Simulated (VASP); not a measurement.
# TiOs (Pm-3m) in VASP: settings compared

Aim: see how the results for TiOs move with the level of theory and the settings. Levels: LDA, PBEsol+D3(BJ). Tasks: single point.

Program: VASP 6.6.1. These are calculated values, not measurements. Logs are shortened: lines on timing, memory, paths and dates and some standing lists are left out, and cuts for length are marked.

### Step 1. The cell of the first run

Symmetry: Pm-3m, No. 221, cubic system. The conventional cell has a = 3.039 Å, b = 3.039 Å, c = 3.039 Å, α = 90.00°, β = 90.00°, γ = 90.00°. Ti (site symmetry m-3m) has 8 Os at 2.63 Å and 6 Ti at 3.04 Å within 3.5 Å. Os (site symmetry m-3m) has 8 Ti at 2.63 Å and 6 Os at 3.04 Å within 3.5 Å.

### Step 2. Single point, LDA

INCAR reads:

```
PREC = Accurate
ENCUT = 520
EDIFF = 1E-6
ISMEAR = -1
SIGMA = 0.1
LREAL = F
LASPH = T
NELM = 60
ALGO = Normal
ISIF = 2
LWAVE = F
LCHARG = T
GGA = CA
LELF = T
LVHAR = T
NBANDS = 17
```

KPOINTS reads:

```
Automatic mesh
0
Gamma
  10 10 10
```

POSCAR reads:

```
TiOs
1.0
    3.0389981892      0.0000000000      0.0000000000
    0.0000000000      3.0389981892      0.0000000000
    0.0000000000      0.0000000000      3.0389981892
Ti Os
1 1
Direct
    0.5000000000      0.5000000000      0.5000000000
    0.0000000000      0.0000000000      0.0000000000
```

Potentials or basis: VASP PAW LDA potentials, release 64 (Ti_sv, Os).

The run is started by

```
> cat potpaw_LDA.64/Ti_sv/POTCAR potpaw_LDA.64/Os/POTCAR > POTCAR
> mpirun -np 1 vasp_std > vasp.out
```

OUTCAR:

```text
PREC = Accurate
   ENCUT = 520
   EDIFF = 1E-6
   ISMEAR = -1
   LREAL = F
   LASPH = T
   NELM = 60
   ISIF = 2
   GGA = CA

 ion  position               nearest neighbor table
   1  0.500  0.500  0.500-   2 2.63   2 2.63   2 2.63   2 2.63   2 2.63   2 2.63   2 2.63   2 2.63

   2  0.000  0.000  0.000-   1 2.63   1 2.63   1 2.63   1 2.63   1 2.63   1 2.63   1 2.63   1 2.63

  LATTYP: Found a simple cubic cell.
 ALAT       =     3.0389981892

  Lattice vectors:

 A1 = (   3.0389981892,   0.0000000000,   0.0000000000)
 A2 = (   0.0000000000,   3.0389981892,   0.0000000000)
 A3 = (   0.0000000000,   0.0000000000,   3.0389981892)

Analysis of symmetry for initial positions (statically):
=====================================================================
 Subroutine PRICEL returns:
 Original cell was already a primitive cell.

 Routine SETGRP: Setting up the symmetry group for a
 simple cubic supercell.

 Subroutine GETGRP returns: Found 48 space group operations
 (whereof 48 operations were pure point group operations)
 out of a pool of 48 trial point group operations.

The static configuration has the point symmetry O_h .

Analysis of symmetry for dynamics (positions and initial velocities):
=====================================================================
 Subroutine PRICEL returns:
 Original cell was already a primitive cell.

 Routine SETGRP: Setting up the symmetry group for a
 simple cubic supercell.

 Subroutine GETGRP returns: Found 48 space group operations
 (whereof 48 operations were pure point group operations)
 out of a pool of 48 trial point group operations.

The dynamic configuration has the point symmetry O_h .

 Subroutine INISYM returns: Found 48 space group operations
 (whereof 48 operations are pure point group operations),
 and found     1 'primitive' translations

----------------------------------------------------------------------------------------

                                     Primitive cell

  volume of cell :      28.0667

  direct lattice vectors                    reciprocal lattice vectors
     3.038998189  0.000000000  0.000000000     0.329055806  0.000000000  0.000000000
[... 67 lines left out ...]
 [... further k-points ...]
   k-points           NKPTS =     56   k-points in BZ     NKDIM =     56   number of bands    NBANDS=     17
   number of dos      NEDOS =    301   number of ions     NIONS =      2
   total plane-waves  NPLWV =  13824
   dimension x,y,z NGX =    24 NGY =   24 NGZ =   24
   dimension x,y,z NGXF=    48 NGYF=   48 NGZF=   48
   ions per type =               1   1
   NGX,Y,Z   is equivalent  to a cutoff of  13.13, 13.13, 13.13 a.u.
   NGXF,Y,Z  is equivalent  to a cutoff of  26.26, 26.26, 26.26 a.u.
 SYSTEM =  unknown system
   PREC   = accura    normal or accurate (medium, high low for compatibility)
   ISTART =      0    job   : 0-new  1-cont  2-samecut
   ICHARG =      2    charge: 1-file 2-atom 10-const
   ISPIN  =      1    spin polarized calculation?
   LNONCOLLINEAR =      F non collinear calculations
   LSORBIT =      F    spin-orbit coupling
   LASPH  =      T    aspherical Exc in radial PAW
   ENCUT  =  520.0 eV  38.22 Ry    6.18 a.u.   5.65  5.65  5.65*2*pi/ulx,y,z
   NELM   =     60;   NELMIN=  2; NELMDL= -5     # of ELM steps
   EDIFF  = 0.1E-05   stopping-criterion for ELM
   LREAL  =      F    real-space projection
[... 7 lines left out ...]
   TEBEG  =    0.0;   TEEND  =   0.0 temperature during run
   PSTRESS=    0.0 pullay stress
   NELECT =      20.0000    total number of electrons
   NUPDOWN=      -1.0000    fix difference up-down
   EMIN   =  10.00;   EMAX   =-10.00  energy-range for DOS
   EFERMI =   0.00;   METHOD = LEGACY
   ISMEAR =    -1;   SIGMA  =   0.10  broadening in eV -4-tet -1-fermi 0-gaus
   EFERMI_NEDOS =   21; number of points for ismear=-14 and -15
   IALGO  =     38    algorithm
   IMIX   =      4    mixing-type and parameters
     AMIX     =   0.40;   BMIX     =  1.00
     AMIX_MAG =   1.60;   BMIX_MAG =  1.00
  volume/ion in A,a.u.               =      14.03        94.70
  Fermi-wavevector in a.u.,A,eV,Ry     =   1.462248  2.763248 29.091561  2.138169
  Thomas-Fermi vector in A             =   2.578484
   LORBIT       =      0    0 simple, 1 ext, 2 COOP (PROOUT), +10 PAW based schemes
   GGA     = CA    functional components
   LHFCALC =     F    Hartree Fock is set to
   AEXX    =    0.0000 exact exchange contribution
   IVDW    =     0    specifies the selected vdW correction
   LEPSILON=     F    determine dielectric tensor
   LRPA    =     F    only Hartree local field effects (RPA)
 non-spin polarized calculation
  energy-cutoff  :      520.00
  volume of cell :       28.07
 maximum number of plane-waves:       772
 NGX is ok and might be reduce to    24
   NGX = 11   NGY = 11   NGZ = 11

 number of electron      20.0000005 magnetization

 Free energy of the ion-electron system (eV)
  ---------------------------------------------------
  ext. energy  EPLUGINS =         0.00000000
  ---------------------------------------------------
  free energy    TOTEN  =       -22.70048704 eV

  energy without entropy =      -22.68898904  energy(sigma->0) =      -22.69473804

 E-fermi :   9.8227     XC(G=0): -13.5350

 val. band max:        9.7716572181   @ k =   0.5000   0.1000   0.1000
 cond. band min:       9.9662212162   @ k =   0.3000   0.0000   0.0000
 fundamental gap:      0.1945639982
 Fermi energy:         9.8226689210

 k-point     1 :       0.0000    0.0000    0.0000
  band No.  band energies     occupation
      1     -46.4448      2.00000
      2     -22.9659      2.00000
      3     -22.9659      2.00000
      4     -22.9659      2.00000
      5       1.1456      2.00000
      6       4.2099      2.00000
[... 457 lines left out ...]
      4     -22.9838      2.00000
      5       3.2531      2.00000
      6       5.3297      2.00000
[... 9 lines left out ...]
     16      15.9093      0.00000
     17      22.2397      0.00000

 [... further k-points ...]
[... 5 lines left out ...]
  --------------------------------------------------------------------------------------
  -------------------------------------------------------------------------------------
  Total        0.0796289      0.0796289      0.0796289     -0.0000000     -0.0000000     -0.0000000
  in kB        4.5455867      4.5455867      4.5455867     -0.0000000     -0.0000000     -0.0000000
  external PRESSURE =       4.5455867 kB  Pullay stress =       0.0000000 kB

 VOLUME and BASIS-vectors are now :
 -----------------------------------------------------------------------------
  energy-cutoff  :      520.00
  volume of cell :       28.07
      direct lattice vectors                 reciprocal lattice vectors
     3.038998189  0.000000000  0.000000000     0.329055806  0.000000000  0.000000000
     0.000000000  3.038998189  0.000000000     0.000000000  0.329055806  0.000000000
     0.000000000  0.000000000  3.038998189     0.000000000  0.000000000  0.329055806

 POSITION                                       TOTAL-FORCE (eV/Angst)
 -----------------------------------------------------------------------------------
      1.51950      1.51950      1.51950         0.000000      0.000000      0.000000
      0.00000      0.00000      0.00000         0.000000      0.000000      0.000000
 -----------------------------------------------------------------------------------
    total drift:                                0.000000      0.000000     -0.000000

  FREE ENERGIE OF THE ION-ELECTRON SYSTEM (eV)
  ---------------------------------------------------
  free  energy   TOTEN  =       -22.7004870411 eV

  energy  without entropy=      -22.6889890431  energy(sigma->0) =      -22.69473804
```

It took 16 s on 1 thread of Intel Xeon Platinum 8488C (Sapphire Rapids), shared host; peak memory 0.15 GiB.

Results:

| Property | Result |
| --- | --- |
| Free energy | -22.7005 eV |
| Pressure | 0.5 GPa |
| Band gap on the k mesh | zero (band 10 reaches 10.92 eV, above the bottom of band 11 at 9.44 eV) |

Levels at points of the mesh, in eV from the Fermi level:
```tsv
k point	band 6	band 7	band 8	band 9	band 10	band 11	band 12	band 13	band 14	band 15
(0.00, 0.00, 0.00)	-5.61	-5.61	-1.44	-1.44	-1.44	1.85	1.85	3.83	3.83	3.83
(0.50, 0.00, 0.00)	-3.92	-3.43	-1.73	-1.73	-1.04	-0.14	0.62	0.62	1.97	2.06
(0.50, 0.50, 0.00)	-5.57	-3.38	-3.38	1.09	1.09	1.13	1.22	2.18	2.98	4.43
(0.50, 0.50, 0.50)	-3.81	-3.81	-1.64	-1.64	-1.64	1.35	1.35	3.07	3.07	7.09
```

Caveat: spin-orbit coupling is left out, which moves the levels of the heavy elements.

### Step 3. Single point, PBEsol+D3(BJ)

This run uses another cell than the first one, of 13.94 Å³/atom, 0.993 times its volume.

INCAR reads:

```
PREC = Accurate
ENCUT = 520
EDIFF = 1E-6
ISMEAR = -1
SIGMA = 0.1
LREAL = False
LASPH = True
NELM = 60
ALGO = Normal
ISIF = 2
LWAVE = False
LCHARG = False
GGA = PS
IVDW = 12
NBANDS = 17
```

KPOINTS reads:

```
regular mesh
0
Gamma
  10 10 10
```

POSCAR reads:

```
TiOs
1.0
    3.0320334179      0.0000000000      0.0000000000
    0.0000000000      3.0320334179      0.0000000000
    0.0000000000      0.0000000000      3.0320334179
Ti Os
1 1
Direct
    0.5000000000      0.5000000000      0.5000000000
    0.0000000000      0.0000000000      0.0000000000
```

Potentials or basis: VASP PAW PBE potentials, release 64 (Ti_sv, Os).

The run is started by

```
> cat potpaw_PBE.64/Ti_sv/POTCAR potpaw_PBE.64/Os/POTCAR > POTCAR
> mpirun -np 1 vasp_std > vasp.out
```

It took 16 s on 1 thread of Intel Xeon Platinum 8488C (Sapphire Rapids), shared host; peak memory 0.17 GiB.

The run converged. Its results:

```
Free energy                : -23.4167 eV
Pressure                   : 0.1 GPa
Band gap on the k mesh     : zero (band 10 reaches 10.92 eV, above the bottom of band 11 at 9.55 eV)
Dispersion energy per atom : -0.700 eV
```

Levels at points of the mesh, in eV from the Fermi level:
| k point | band 6 | band 7 | band 8 | band 9 | band 10 | band 11 | band 12 | band 13 | band 14 | band 15 |
| --- | --- | --- | --- | --- | --- | --- | --- | --- | --- | --- |
| (0.00, 0.00, 0.00) | -5.67 | -5.67 | -1.43 | -1.43 | -1.43 | 1.92 | 1.92 | 3.91 | 3.91 | 3.91 |
| (0.50, 0.00, 0.00) | -3.96 | -3.52 | -1.74 | -1.74 | -1.04 | -0.12 | 0.65 | 0.65 | 2.03 | 2.12 |
| (0.50, 0.50, 0.00) | -5.64 | -3.40 | -3.40 | 1.00 | 1.00 | 1.19 | 1.29 | 2.25 | 3.08 | 4.51 |
| (0.50, 0.50, 0.50) | -3.86 | -3.86 | -1.67 | -1.67 | -1.67 | 1.42 | 1.42 | 3.16 | 3.16 | 7.12 |

Caveat: the PAW data sets were made with another functional, which shifts forces and pressure a little; spin-orbit coupling is left out, which moves the levels of the heavy elements; pairwise dispersion overbinds metals, which lowers pressure and volume.
